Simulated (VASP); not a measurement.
# Cs3GaCl6 (I4/m) in VASP: notebook, part 2 of 2

VASP 6.6.1. The steps go on from the part before.

## 5. Single point, PBEsol

File INCAR:

```
SYSTEM = Cs3GaCl6
PREC = Accurate ; ENCUT = 520
EDIFF = 1E-7 ; ISMEAR = 0
SIGMA = 0.05 ; LREAL = .FALSE.
LASPH = .TRUE. ; NELM = 100
ALGO = Normal ; ISIF = 2
LWAVE = .FALSE. ; LCHARG = .TRUE.
GGA = PS ; LELF = .TRUE.
LVHAR = .TRUE. ; NBANDS = 52
```

File KPOINTS:

```
regular mesh
0
G
  4 4 4
  0 0 0
```

File POSCAR:

```
Cs3GaCl6
1.0
    0.0000000000      5.5319423093      5.5319423093
    5.5319423093      0.0000000000      5.5319423093
    5.5319423093      5.5319423093      0.0000000000
Cs Ga Cl
3 1 6
Direct
    0.7499998677      0.7500000485      0.7500000485
    0.2499999860      0.2499999860      0.2499999860
    0.4999999720      0.4999999720      0.4999999720
    0.0000000000      0.0000000000      0.0000000000
    0.7863499395      0.2136500046      0.2136500046
    0.1935407928      0.2325675916      0.7674323524
    0.2136499142      0.7863500298      0.7863500298
    0.2325676820      0.8064592417      0.1935407024
    0.7674324428      0.1935407024      0.8064592417
    0.8064593321      0.7674323524      0.2325675916
```

Potentials or basis: VASP PAW PBE potentials, release 64 (Cs_sv, Ga_d, Cl).

Started as:

```console
cat potpaw_PBE.64/Cs_sv/POTCAR potpaw_PBE.64/Ga_d/POTCAR potpaw_PBE.64/Cl/POTCAR > POTCAR
mpirun -np 1 vasp_std > vasp.out
```

OUTCAR:

```text
SYSTEM = Cs3GaCl6
   PREC = Accurate
   ENCUT = 520
   EDIFF = 1E-7
   ISMEAR = 0
   LREAL = .FALSE.
   LASPH = .TRUE.
   NELM = 100
   ISIF = 2
   GGA = PS

 ion  position               nearest neighbor table
   1  0.750  0.750  0.750-
   2  0.250  0.250  0.250-
   3  0.500  0.500  0.500-
   4  0.000  0.000  0.000-   7 2.36   5 2.36   9 2.37  10 2.37   6 2.37   8 2.37
   5  0.786  0.214  0.214-   4 2.36
   6  0.194  0.233  0.767-   4 2.37
   7  0.214  0.786  0.786-   4 2.36
   8  0.233  0.806  0.194-   4 2.37
   9  0.767  0.194  0.806-   4 2.37
  10  0.806  0.767  0.233-   4 2.37
[... 975 lines left out ...]
  in kB        0.3192373     -0.5698615     -0.5698615      0.0000000     -0.0000009      0.0000000
  external PRESSURE =      -0.2734953 kB  Pullay stress =       0.0000000 kB

 VOLUME and BASIS-vectors are now :
 -----------------------------------------------------------------------------
  energy-cutoff  :      520.00
  volume of cell :      338.58
      direct lattice vectors                 reciprocal lattice vectors
     0.000000000  5.531942309  5.531942309    -0.090384167  0.090384167  0.090384167
     5.531942309  0.000000000  5.531942309     0.090384167 -0.090384167  0.090384167
     5.531942309  5.531942309  0.000000000     0.090384167  0.090384167 -0.090384167

 POSITION                                       TOTAL-FORCE (eV/Angst)
 -----------------------------------------------------------------------------------
      8.29791      8.29791      8.29791         0.000000     -0.000000      0.000000
      2.76597      2.76597      2.76597         0.000000     -0.000000     -0.000000
      5.53194      5.53194      5.53194         0.000000     -0.000000      0.000000
      0.00000      0.00000      0.00000         0.000000     -0.000000      0.000000
      2.36380      5.53194      5.53194        -0.019403     -0.000000      0.000000
      5.53194      5.31605      2.35721         0.000000     -0.046626     -0.010404
      8.70009      5.53194      5.53194         0.019403     -0.000000      0.000000
      5.53194      2.35721      5.74784         0.000000     -0.010404      0.046626
      5.53194      8.70668      5.31605         0.000000      0.010404     -0.046626
      5.53194      5.74784      8.70668         0.000000      0.046626      0.010404
 -----------------------------------------------------------------------------------
    total drift:                                0.001072      0.000481      0.000481

  FREE ENERGIE OF THE ION-ELECTRON SYSTEM (eV)
  ---------------------------------------------------
  free  energy   TOTEN  =       -34.6165145459 eV

  energy  without entropy=      -34.6165145459  energy(sigma->0) =      -34.61651455
```

OSZICAR:

```text
N       E                     dE             d eps       ncg     rms          rms(c)
DAV:   1     0.759552245480E+03    0.75955E+03   -0.33751E+04  1520   0.148E+03
DAV:   2     0.823181288256E+02   -0.67723E+03   -0.63997E+03  1848   0.318E+02
DAV:   3    -0.303815960336E+02   -0.11270E+03   -0.11152E+03  1628   0.142E+02
DAV:   4    -0.357704315258E+02   -0.53888E+01   -0.53558E+01  1880   0.350E+01
DAV:   5    -0.359302739410E+02   -0.15984E+00   -0.15925E+00  1828   0.557E+00    0.790E+00
DAV:   6    -0.347167250985E+02    0.12135E+01   -0.25658E+00  2188   0.132E+01    0.573E+00
DAV:   7    -0.345992544790E+02    0.11747E+00   -0.87013E-01  2108   0.504E+00    0.252E+00
DAV:   8    -0.346107401344E+02   -0.11486E-01   -0.14554E-01  2120   0.281E+00    0.551E-01
DAV:   9    -0.346142470105E+02   -0.35069E-02   -0.20636E-02  2068   0.146E+00    0.174E-01
DAV:  10    -0.346157996658E+02   -0.15527E-02   -0.46938E-03  1784   0.344E-01    0.103E-01
DAV:  11    -0.346164890241E+02   -0.68936E-03   -0.14949E-03  1588   0.231E-01    0.258E-02
DAV:  12    -0.346165061594E+02   -0.17135E-04   -0.17048E-04  1992   0.880E-02    0.165E-02
DAV:  13    -0.346165131623E+02   -0.70029E-05   -0.18249E-05  1956   0.194E-02    0.651E-03
DAV:  14    -0.346165139416E+02   -0.77935E-06   -0.24772E-06  2120   0.915E-03    0.249E-03
DAV:  15    -0.346165143923E+02   -0.45072E-06   -0.77273E-07  1608   0.346E-03    0.124E-03
DAV:  16    -0.346165145217E+02   -0.12939E-06   -0.50258E-08  1164   0.137E-03    0.376E-04
DAV:  17    -0.346165145459E+02   -0.24163E-07   -0.18881E-08   932   0.804E-04
   1 F= -.34616515E+02 E0= -.34616515E+02  d E =-.682691E-16
```

stdout:

```text
POSCAR found type information on POSCAR CsGaCl
 POSCAR found :  3 types and      10 ions
 scaLAPACK will be used
 -----------------------------------------------------------------------------
|                                                                             |
|                                                                             |
|     You enforced a specific xc type in the INCAR file but a different       |
|     I HOPE YOU KNOW WHAT YOU ARE DOING!                                     |
|                                                                             |
 -----------------------------------------------------------------------------

 LDA part: xc-table for (Slater+PW92), standard interpolation
 POSCAR, INCAR and KPOINTS ok, starting setup
 FFT: planning ... GRIDC
 FFT: planning ... GRID_SOFT
 FFT: planning ... GRID
 WAVECAR not read
 entering main loop
```

Wall time 3.9 min (1 thread of Intel Xeon Platinum 8488C (Sapphire Rapids), shared host); peak memory 0.62 GiB.

What came out:

- Free energy: -34.6165 eV
- Pressure: 0.0 GPa
- Largest force: 0.048 eV/Å
- Band gap on the k mesh: 3.74 eV, direct

Forces in eV/Å, atoms in the order of the input:
```
Cs   0.000  0.000  0.000
Cs   0.000  0.000  0.000
Cs   0.000  0.000  0.000
Ga   0.000  0.000  0.000
Cl  -0.019  0.000  0.000
Cl   0.000 -0.047 -0.010
Cl   0.019  0.000  0.000
Cl   0.000 -0.010  0.047
Cl   0.000  0.010 -0.047
Cl   0.000  0.047  0.010
```

Levels at points of the mesh, in eV from the valence-band top:
| k point | band 38 | band 39 | band 40 | band 41 | band 42 | band 43 | band 44 | band 45 |
| --- | --- | --- | --- | --- | --- | --- | --- | --- |
| (0.00, 0.00, 0.00) | -0.43 | -0.02 | 0.00 | 0.00 | 3.74 | 5.25 | 6.08 | 6.16 |
| (0.50, 0.00, 0.00) | -0.42 | -0.13 | -0.11 | -0.09 | 4.50 | 6.12 | 6.31 | 6.52 |
| (0.50, 0.50, 0.00) | -0.48 | -0.30 | -0.28 | -0.01 | 3.89 | 6.37 | 6.44 | 6.96 |
| (0.00, 0.50, 0.50) | -0.48 | -0.30 | -0.30 | -0.01 | 3.92 | 6.40 | 6.43 | 6.91 |

Caveat: the PAW data sets were made with another functional, which shifts forces and pressure a little; spin-orbit coupling is left out, which moves the levels of the heavy elements.
